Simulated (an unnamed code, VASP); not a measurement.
## MgSe in two plane-wave programs

Aim: how closely do two programs agree when they are given the same cell, functional and k mesh? The cell is taken from a series of VASP runs on this material, whose earlier steps may have relaxed, scaled or displaced it; both programs get it as it stands.

Method: plane waves, with VASP 6.6.1 beside it; relaxation of cell and atoms at r2SCAN with rVV10, in the unnamed code.

### 1. The structure

The structure is cubic, space group Fm-3m (No. 225). The conventional cell has a = 5.449 Å, b = 5.449 Å, c = 5.449 Å, α = 90.00°, β = 90.00°, γ = 90.00°. Se has 6 Mg at 2.72 Å nearest. Mg has 6 Se at 2.72 Å nearest. Farther neighbours and most contacts between anions are not listed.

Structure file:

```cif
data_structure
_symmetry_space_group_name_H-M 'Fm-3m'
_symmetry_Int_Tables_number 225
_cell_length_a 5.4491
_cell_length_b 5.4491
_cell_length_c 5.4491
_cell_angle_alpha 90.000
_cell_angle_beta 90.000
_cell_angle_gamma 90.000
_cell_volume 161.80
loop_
_atom_site_label
_atom_site_type_symbol
_atom_site_symmetry_multiplicity
_atom_site_Wyckoff_symbol
_atom_site_fract_x
_atom_site_fract_y
_atom_site_fract_z
_atom_site_occupancy
Se1 Se 4 b 0.50000 0.00000 0.00000 1
Mg1 Mg 4 a 0.00000 0.00000 0.00000 1
```

### 2. The unnamed code: relaxation of cell and atoms, r2SCAN with rVV10

The unnamed code runs on its default PAW (the set named soft_2) files.

The relaxed volume is the usual yardstick between codes: its relative difference is about their pressure difference at one cell divided by the bulk modulus.

The input, input.yaml:

```yaml
crystal:
  lattice:
    - [0.0, 2.7245525297, 2.7245525297]
    - [2.7245525297, 0.0, 2.7245525297]
    - [2.7245525297, 2.7245525297, 0.0]
  atoms:
    - { symbol: Se, position: [0.5, 0.5, 0.5] }
    - { symbol: Mg, position: [0.0, 0.0, 0.0] }
hamiltonian:
  xc: r2scan
  pseudopotentials: { kind: paw }
  dispersion: rvv10
kpoints:
  mp_grid: { grid: [8, 8, 8] }
scf:
  occupations: { method: gaussian, width: 0.03 }
relax:
  f_tol: 0.01
  max_steps: 60
  cell: { stress_tol: 0.05 }
output:
  forces: true
  stress: true
```

The run is started by

```
$ dft run input.yaml --threads 4 --pin off --max-ram 9216MiB --backend cpu --events-out ev --progress --plain --runs-dir out
```

Numbers of over 12 decimals in the logs are rounded to 6 here.

Output:

```text
Engine: dft, aarch64-unknown-linux-gnu
Pseudopotentials: kind: paw
Pseudopotential: Se, paw, valence charge 16, recommended cutoff 500 eV (meta_gga), Se.paw
Pseudopotential: Mg, paw, valence charge 10, recommended cutoff 500 eV (meta_gga), Mg.paw
Functional definition: r2SCAN+rVV10
  parameter k0 = 0.174
  parameter k1 = 0.065
  parameter a1 = 4.9479
  exchange = r2scan_x(k0 = k0, k1 = k1, a1 = a1)
  correlation = r2scan_c + rvv10(11.95, 0.0093)
Crystal: 2 atoms, lattice volume = 40.450 Å³
Basis set: ecut = 500 eV, 965 PW (Γ), exchange–correlation on 128×128×128 points (64 copies of the dense FFT grid, shifted against one another)
Bands: 17, of which v1, the nominal top of the filled ones, is band 13 counted from 1 (12 counted from 0)
Symmetry: 48 space group operations
Space group: Fm-3m (ITA 225), of the structure as read, at distance tolerance 3.4e-5 Å
k-points: 29 of 512
Non-local potential: Se, projectors of the file, l = 0: 2, l = 1: 2, l = 2: 3, l = 3: 1
Non-local potential: Mg, projectors of the file, l = 0: 3, l = 1: 2, l = 2: 1
PAW form: soft (Blöchl's): semilocal exchange-correlation on the pseudo side does not see the compensation charge
rVV10 density: all electrons in the spheres
PAW frozen core: Se, regenerated for the run's functional (the file was generated under x = pbe(κ = 0.804, μ = 0.219515), c = pbe(β = 0.066725))
PAW frozen core: Mg, regenerated for the run's functional (the file was generated under x = pbe(κ = 0.804, μ = 0.219515), c = pbe(β = 0.066725))
PAW one-centre angular grid: Se, 590 points (default); XC on 160 Gauss nodes
PAW one-centre angular grid: Mg, 302 points (default); XC on 224 Gauss nodes
Initial density: superposition of atomic densities (neutral atoms: chi_scale 0, normalization atom), corrected by the library's trained network
Initial wavefunctions: pseudopotential atomic-orbital guess
Functional: x = r2scan, c = r2scan + rvv10(b = 11.95, C = 0.0093); τ floored in thin density (d = 2e-4 eV/Å³)
SCF iter   1: F=—  HF=-7405.701856 eV  |F-HF|=—  |Δ(HF+E_count)|=         —  Δρ=6.15e-3  dr2=8.91e-3  dr2_τ=7.13e-3  ethr=1.77e-3  ⟨swp⟩=6.0  Hψ=2436  notcnv=0
preconditioner: auto → none  [insulator: Δε(μ)=2.443 eV  Ē_g=12.136 eV  σ=0.030 eV  W_gap=1.00  n_scr=14 (ndim 8)  ℏωp=16.5 eV  f_vac=0.000  D(μ)=0.00/eV (n_scr^D=0)  ε∞_Penn≈2.9]
SCF iter   2: F=—  HF=-7405.743643 eV  |F-HF|=—  |Δ(HF+E_count)|=   4.18e-2  Δρ=2.29e-3  dr2=1.53e-3  dr2_τ=7.36e-5  ethr=3.43e-5  ⟨swp⟩=2.1  Hψ=1223  notcnv=0
SCF iter   3: F=—  HF=-7405.744305 eV  |F-HF|=—  |Δ(HF+E_count)|=   6.62e-4  Δρ=5.66e-4  dr2=7.79e-5  dr2_τ=4.67e-6  ethr=5.90e-6  ⟨swp⟩=3.0  Hψ=986  notcnv=0
SCF iter   4: F=—  HF=-7405.744358 eV  |F-HF|=—  |Δ(HF+E_count)|=   5.36e-5  Δρ=1.07e-4  dr2=2.70e-6  dr2_τ=9.78e-8  ethr=3.00e-7  ⟨swp⟩=2.9  Hψ=863  notcnv=0
SCF iter   5: F=—  HF=-7405.744360 eV  |F-HF|=—  |Δ(HF+E_count)|=   1.76e-6  Δρ=1.46e-5  dr2=1.51e-7  dr2_τ=6.28e-9  ethr=1.04e-8  ⟨swp⟩=2.0  Hψ=585  notcnv=0
SCF iter   6: F=-7405.744360 eV  HF=-7405.744360 eV  |F-HF|=7.10e-9  |Δ(HF+E_count)|=   3.56e-8  Δρ=4.63e-6  dr2=5.35e-9  dr2_τ=3.42e-10  ethr=3.85e-10  ⟨swp⟩=4.0  Hψ=1481  notcnv=0
SCF 1 converged in 6 iterations: F = -7405.744360 eV  dr2 = 5.35e-9
  greatest PAW one-centre occupation: 1.000 electrons in one spin orbital (limit 2), on the Mg atom at site 1 (counted from 0), in its partial waves of l = 0
relax step   1: F+E_penalty+E_count = -7405.74436014 eV  Δ(F+E_penalty+E_count) = +0.000e0 eV  max|allowed force component| = 1.093e-29 eV/Å  Δτ_max = 0.0000 Å  P = +0.192 GPa  Ω = 40.450 Å³  (6 SCF iters, dr2 threshold 1.00e-7 eV, accepted)
[...]
relax step   2: F+E_penalty+E_count = -7405.74440884 eV  Δ(F+E_penalty+E_count) = -4.870e-5 eV  max|allowed force component| = 2.156e-29 eV/Å  Δτ_max = 0.0000 Å  P = -0.054 GPa  Ω = 40.596 Å³  energy of the carried Pulay correction = -1.400e-5 eV  (4 SCF iters, dr2 threshold 9.26e-8 eV, accepted)
[...]
relax step   3: F+E_penalty+E_count = -7405.74441745 eV  Δ(F+E_penalty+E_count) = -8.613e-6 eV  max|allowed force component| = 2.662e-30 eV/Å  Δτ_max = 0.0000 Å  P = -0.000 GPa  Ω = 40.564 Å³  energy of the carried Pulay correction = -1.091e-5 eV  (4 SCF iters, dr2 threshold 7.39e-9 eV, accepted)
[...]
relax step   4: F+E_penalty+E_count = -7405.74442773 eV  Δ(F+E_penalty+E_count) = -1.028e-5 eV  max|allowed force component| = 9.549e-30 eV/Å  Δτ_max = 0.0000 Å  P = -0.000 GPa  Ω = 40.564 Å³  stress off target by 3.28e-4 GPa  SCF on the basis re-selected at this cell (its energy is not comparable with the rows above)  (5 SCF iters)
basis re-selected at this cell: Δ(F+E_penalty+E_count) = -1.028e-5 eV, ΔP = -0.000 GPa vs the last step (what re-selecting the basis moved, of the pressure what is left beyond the Pulay correction that the steps carried, after the strain that the cell walked since its last selection, with what the two solves' SCF thresholds leave and, on support functions, any second-order correction that the steps lacked; it is no m [...]
SCF converged after 5 iterations
Free energy (F): -7405.744428 eV
Harris-Foulkes:  -7405.744428 eV  (|F-HF|=3.18e-11)
Internal energy: -7405.744428 eV  (E = F + TS)
E sigma→0 (E₀):  -7405.744428 eV
Fermi energy:    8.715719 eV
--- Per-component energies (eV) ---
  E_band       = -728.106896
  E_kinetic    = 196.975232
  E_local      = -3828.010629  (includes V_loc(G=0)·N_el)
  E_nonlocal   = -500.847251
  E_hartree    = 1689.569296
  E_xc         = -125.574163
  E_vxc        = -146.720789  (∫ρ·V_xc dr)
  E_paw        = -2221.154902  (= ΣΔE_a)
  E_vpaw       = 163.674683  (= ΣTr[D̂ρ^β])
  E_aug_tail   = -0.000213  (compensation charges beyond the density's cutoff)
  E_vtau       = 7.683481  (kinetic-family band-sum trace: ∫τ·v_τ [+ j·A + Jᵃ·Aᵃ] dr)
  E_ewald      = -2614.910819
  E_core_change = -1.790978  (= ΣΔE_core)
  E_smearing   = -0.000000  (= −TS)
  E_closure    = 0.000000  (closes the sum)
  Σ components = -7405.744428   (vs F -7405.744428, Δ=0.00e0)
--- Forces (eV/Å), atoms counted from 1 ---
  atom   1  Se     0.00000000    -0.00000000     0.00000000
  atom   2  Mg    -0.00000000     0.00000000     0.00000000
  max |Σ_I F_I| component: 1.88e-29 eV/Å
--- Stress (GPa, compression-positive) ---
       -0.000328      -0.000000      -0.000000
       -0.000000      -0.000328       0.000000
       -0.000000      -0.000000      -0.000328
  P = ⅓ Tr σ = -0.0003 GPa (-0.003 kbar)
--- Relaxed structure (3 steps of the walk, 3 accepted, 1 SCFs on fresh bases) ---
  F+E_penalty+E_count = -7405.74442773 eV   max|allowed force component| = 9.549e-30 eV/Å   (the final SCF, on the basis selected at the relaxed cell)
  cell:  # Å, volume = 40.5638 Å³
    - [0, 2.727112, 2.727112]
    - [2.727112, 0, 2.727112]
    - [2.727112, 2.727112, 0]
  atoms:
    - { symbol: Se, position: [0.5, 0.5, 0.5] }
    - { symbol: Mg, position: [0, 0, 0] }
```

Elapsed: 3.9 s, on 4 threads of Arm Neoverse V2, shared host; peak memory 0.41 GiB.

### 3. VASP: relaxation of cell and atoms, r2SCAN with rVV10

The same cell, functional, mesh and smearing now go to VASP, with its own data sets and cutoff.

Lines of VASP's logs that name or quote its potential files are left out.

The input, INCAR:

```
SYSTEM = MgSe
PREC = Accurate
ENCUT = 450
EDIFF = 1E-06
NELM = 100
ISMEAR = 0
SIGMA = 0.03
LREAL = .FALSE.
ALGO = Normal
METAGGA = R2SCAN
LUSE_VDW = .TRUE.
IVDW_NL = 2
BPARAM = 11.95
CPARAM = 0.0093
LASPH = .TRUE.
NBANDS = 10
LORBIT = 11
LWAVE = .FALSE.
LCHARG = .FALSE.
KPAR = 4
IBRION = 2
NSW = 50
ISIF = 3
EDIFFG = -0.006
```

The input, POSCAR:

```
MgSe
1.0
    0.0000000000      2.7245525297      2.7245525297
    2.7245525297      0.0000000000      2.7245525297
    2.7245525297      2.7245525297      0.0000000000
Se Mg
1 1
Direct
    0.5000000000      0.5000000000      0.5000000000
    0.0000000000      0.0000000000      0.0000000000
```

The input, KPOINTS:

```
Automatic mesh
0
Gamma
8 8 8
0 0 0
```

PAW data sets: Se and Mg (PBE family, release 64).

The run is started by

```
$ mpirun -np 4 vasp_std
```

Output:

```text
[banner, memory and clock lines left out]
running    4 mpi-ranks, on    1 nodes
 distrk:  each k-point on    1 cores,    4 groups
 distr:  one band on    1 cores,    1 groups

 POSCAR found type information on POSCAR SeMg
 POSCAR found :  2 types and       2 ions
|                                                                             |
|               ----> ADVICE to this user running VASP <----                  |
|                                                                             |
|     You have switched on vdW-DFT.                                           |
|     This routine was written and supplied by Jiri Klimes. We recommend      |
|     that you carefully read and cite the following publications:            |
|       J. Klimes, D.R. Bowler, A. Michelides                                 |
|          J. Phys.: Cond Matt. 22 022201 (2010)                              |
|       J. Klimes, D.R. Bowler, A. Michelides                                 |
|          Phys. Rev. B. 83, 195131 (2011)                                    |
|     and references therein.                                                 |
|                                                                             |

|                                                                             |
|               ----> ADVICE to this user running VASP <----                  |
|                                                                             |
|     You enforced a specific xc type in the INCAR file but a different       |
|     [... a line on the potential file left out ...]
|     I HOPE YOU KNOW WHAT YOU ARE DOING!                                     |
|                                                                             |

 LDA part: xc-table for (None), standard interpolation
 POSCAR, INCAR and KPOINTS ok, starting setup
 FFT: planning ... GRIDC
 FFT: planning ... GRID_SOFT
 FFT: planning ... GRID
 WAVECAR not read
 entering main loop
       N       E                     dE             d eps       ncg     rms          rms(c)
Total rVV10 correction in eV:      0.2225935    12.6471602
Total rVV10 correction in eV:      0.2225935    12.6471602
Total rVV10 correction in eV:      0.2225935    12.6471602
Total rVV10 correction in eV:      0.2225935    12.6471602
DAV:   1     0.554559843316E+01    0.55456E+01   -0.32393E+03   628   0.571E+02
DAV:   2    -0.212546849618E+02   -0.26800E+02   -0.25261E+02   726   0.997E+01
DAV:   3    -0.224594434945E+02   -0.12048E+01   -0.12023E+01   700   0.222E+01
DAV:   4    -0.224658651708E+02   -0.64217E-02   -0.64211E-02   660   0.181E+00
DAV:   5    -0.224659031193E+02   -0.37948E-04   -0.37948E-04   730   0.144E-01    0.340E+00
Total rVV10 correction in eV:      0.2333869    12.6471600
Total rVV10 correction in eV:      0.2333869    12.6471600
Total rVV10 correction in eV:      0.2333869    12.6471600
Total rVV10 correction in eV:      0.2333869    12.6471600
DAV:   6    -0.211464514657E+02    0.13195E+01   -0.84192E-01   590   0.510E+00    0.248E+00
Total rVV10 correction in eV:      0.2429899    12.6471600
Total rVV10 correction in eV:      0.2429899    12.6471600
Total rVV10 correction in eV:      0.2429899    12.6471600
Total rVV10 correction in eV:      0.2429899    12.6471600
DAV:   7    -0.211307385511E+02    0.15713E-01   -0.21050E-01   654   0.237E+00    0.101E+00
Total rVV10 correction in eV:      0.2458777    12.6471600
Total rVV10 correction in eV:      0.2458777    12.6471600
Total rVV10 correction in eV:      0.2458777    12.6471600
Total rVV10 correction in eV:      0.2458777    12.6471600
DAV:   8    -0.211325090468E+02   -0.17705E-02   -0.68884E-03   660   0.627E-01    0.157E-01
Total rVV10 correction in eV:      0.2458117    12.6471600
Total rVV10 correction in eV:      0.2458117    12.6471600
Total rVV10 correction in eV:      0.2458117    12.6471600
Total rVV10 correction in eV:      0.2458117    12.6471600
DAV:   9    -0.211324328714E+02    0.76175E-04   -0.14883E-03   624   0.201E-01    0.115E-01
Total rVV10 correction in eV:      0.2458163    12.6471600
Total rVV10 correction in eV:      0.2458163    12.6471600
Total rVV10 correction in eV:      0.2458163    12.6471600
Total rVV10 correction in eV:      0.2458163    12.6471600
DAV:  10    -0.211324251940E+02    0.76775E-05   -0.77123E-05   670   0.543E-02    0.211E-02
Total rVV10 correction in eV:      0.2458420    12.6471600
Total rVV10 correction in eV:      0.2458420    12.6471600
Total rVV10 correction in eV:      0.2458420    12.6471600
Total rVV10 correction in eV:      0.2458420    12.6471600
DAV:  11    -0.211324237716E+02    0.14223E-05   -0.82775E-06   644   0.178E-02    0.187E-03
Total rVV10 correction in eV:      0.2458378    12.6471600
Total rVV10 correction in eV:      0.2458378    12.6471600
Total rVV10 correction in eV:      0.2458378    12.6471600
Total rVV10 correction in eV:      0.2458378    12.6471600
DAV:  12    -0.211324236887E+02    0.82881E-07   -0.89735E-08   346   0.229E-03
Total rVV10 correction in eV:      0.2458409    12.6471600
Total rVV10 correction in eV:      0.2458409    12.6471600
Total rVV10 correction in eV:      0.2458409    12.6471600
Total rVV10 correction in eV:      0.2458409    12.6471600
Total rVV10 correction in eV:      0.2458382    12.6471600
Total rVV10 correction in eV:      0.2458382    12.6471600
Total rVV10 correction in eV:      0.2458382    12.6471600
Total rVV10 correction in eV:      0.2458382    12.6471600
   1 F= -.21132424E+02 E0= -.21132424E+02  d E =-.211324E+02
 curvature:   0.00 expect dE= 0.000E+00 dE for cont linesearch  0.000E+00
 trial: gam= 0.00000 g(F)=  0.256E-60 g(S)=  0.949E-06 ort = 0.000E+00 (trialstep = 0.100E+01)
 search vector abs. value=  0.949E-06
 reached required accuracy - stopping structural energy minimisation
```

From OUTCAR (step 3):

```text
ion  position               nearest neighbor table
   1  0.500  0.500  0.500-   2 2.72   2 2.72   2 2.72   2 2.72   2 2.72   2 2.72
   2  0.000  0.000  0.000-   1 2.72   1 2.72   1 2.72   1 2.72   1 2.72   1 2.72

  LATTYP: Found a face centered cubic cell.
 ALAT       =     5.4491050594

 Subroutine GETGRP returns: Found 48 space group operations
 (whereof 48 operations were pure point group operations)

The static configuration has the point symmetry O_h .

 Found     29 irreducible k-points:

   k-points           NKPTS =     29   k-points in BZ     NKDIM =     29   number of bands    NBANDS=     10

   dimension x,y,z NGX =    28 NGY =   28 NGZ =   28
   dimension x,y,z NGXF=    56 NGYF=   56 NGZF=   56

   ENCUT  =  450.0 eV  33.07 Ry    5.75 a.u.   6.66  6.66  6.66*2*pi/ulx,y,z

   NELECT =       8.0000    total number of electrons

 k-points in reciprocal lattice and weights: Automatic mesh
   0.00000000  0.00000000  0.00000000       0.002
   0.12500000  0.00000000  0.00000000       0.016
   0.25000000  0.00000000  0.00000000       0.016
   0.37500000  0.00000000  0.00000000       0.016
   0.50000000  0.00000000  0.00000000       0.008
   0.12500000  0.12500000  0.00000000       0.012
   0.25000000  0.12500000  0.00000000       0.047
   0.37500000  0.12500000  0.00000000       0.047
   0.50000000  0.12500000  0.00000000       0.047
[...]
-0.37500000  0.50000000  0.12500000       0.023
  -0.25000000  0.50000000  0.25000000       0.012

 average (electrostatic) potential at core
       1 -58.0461       2 -41.4159

 E-fermi :   3.1929

 k-point     1 :       0.0000    0.0000    0.0000
  band No.  band energies     occupation
      1     -10.4261      2.00000
      2       2.9749      2.00000
      3       2.9749      2.00000
      4       2.9749      2.00000
      5       6.4436      0.00000
      6      10.9688      0.00000
      7      10.9688      0.00000
      8      10.9688      0.00000
      9      13.5317      0.00000
    ...

 k-point     2 :       0.1250    0.0000    0.0000
  band No.  band energies     occupation
      1     -10.2877      2.00000
      2       1.8185      2.00000
      3       2.8693      2.00000
      4       2.8693      2.00000
      5       7.3383      0.00000
      6      10.6957      0.00000
      7      11.2098      0.00000
      8      11.2098      0.00000
      9      12.6055      0.00000
    ...

 k-point     3 :       0.2500    0.0000    0.0000
  band No.  band energies     occupation
      1      -9.9168      2.00000
      2      -0.0152      2.00000
      3       2.6396      2.00000
      4       2.6396      2.00000
      5       7.8247      0.00000
      6      10.6571      0.00000
      7      10.6571      0.00000
      8      11.5305      0.00000
      9      13.2490      0.00000
    ...

  Total        0.0036214      0.0036214      0.0036214     -0.0000000      0.0000000     -0.0000000
  in kB        0.1434408      0.1434408      0.1434408     -0.0000000      0.0000000     -0.0000000
  external PRESSURE =       0.1434408 kB  Pullay stress =       0.0000000 kB

  energy-cutoff  :      450.00
  volume of cell :       40.45
      direct lattice vectors                 reciprocal lattice vectors
     0.000000000  2.724552530  2.724552530    -0.183516374  0.183516374  0.183516374
     2.724552530  0.000000000  2.724552530     0.183516374 -0.183516374  0.183516374
     2.724552530  2.724552530  0.000000000     0.183516374  0.183516374 -0.183516374

 POSITION                                       TOTAL-FORCE (eV/Angst)
 -----------------------------------------------------------------------------------
      2.72455      2.72455      2.72455        -0.000000      0.000000      0.000000
      0.00000      0.00000      0.00000         0.000000     -0.000000     -0.000000
 -----------------------------------------------------------------------------------
    total drift:                                0.000000      0.000000      0.000000

  FREE ENERGIE OF THE ION-ELECTRON SYSTEM (eV)
  ---------------------------------------------------
  free  energy   TOTEN  =       -21.1324236887 eV

  energy  without entropy=      -21.1324236887  energy(sigma->0) =      -21.13242369

 reached required accuracy - stopping structural energy minimisation

 total charge
# of ion       s       p       d       tot
------------------------------------------
    1        1.426   2.569   0.011   4.007
    2        0.128   0.117   0.032   0.277
--------------------------------------------------
tot          1.554   2.687   0.043   4.283

[... 3 further parts left out ...]
```

The gap is read on the k-mesh alone, so it is an upper bound where the band edges lie off the mesh.

### 4. Differences

Known differences besides the potentials themselves: VASP keeps PBE cores, the unnamed code makes them for the functional; both relaxations stop at a tolerance, which leaves soft axes loose, and VASP keeps its plane-wave basis; the data sets hold 26 valence electrons in the unnamed code (default PAW (the set named soft_2) files) and 8 in VASP; the cutoff is 500 eV in the unnamed code and 450 eV in VASP; the unnamed code adds a Pulay correction to the stress that steers its cell, VASP none. Total energies have different zeros and are not compared.

The two programs side by side:

| quantity | unnamed code | VASP | difference |
| --- | --- | --- | --- |
| volume (Å³) | 40.56 | 40.45 | +0.28 % |
| edge a after relaxation, in the typed setting (Å) | 3.857 | 3.853 | +0.09 % |

The walks stopped with 0.00 GPa left in the unnamed code and 0.01 GPa in VASP; each walk ends within a tolerance, so the volume difference is uncertain by about these residues over the bulk modulus, most in soft cells.

### 5. Results

| Quantity | Value |
| --- | --- |
| difference in volume (relaxation of cell and atoms, r2SCAN with rVV10) | 0.28 % |

**Reading.** The difference in volume is 0.28 % (relaxation of cell and atoms, r2SCAN with rVV10), within the 1.2 % picked in this series as the mark of a large difference, as far as the stopping tolerances let one tell. Such differences can come from data sets, numerical settings and the points named under the comparisons, not from the functional's error against experiment.

[Lines on the potential files, build, host, timing and source positions are cut from VASP's logs without a mark.]

[Logs are printed without paths, hosts, clocks, repeated set-up lines and the standing remarks that a program may print on its own settings, such as how far it seeks lower states.]

[Hosts, paths, dates, database ids (printed as entryN), source tags and the programs' standing remarks are cut or masked in the printed files.]
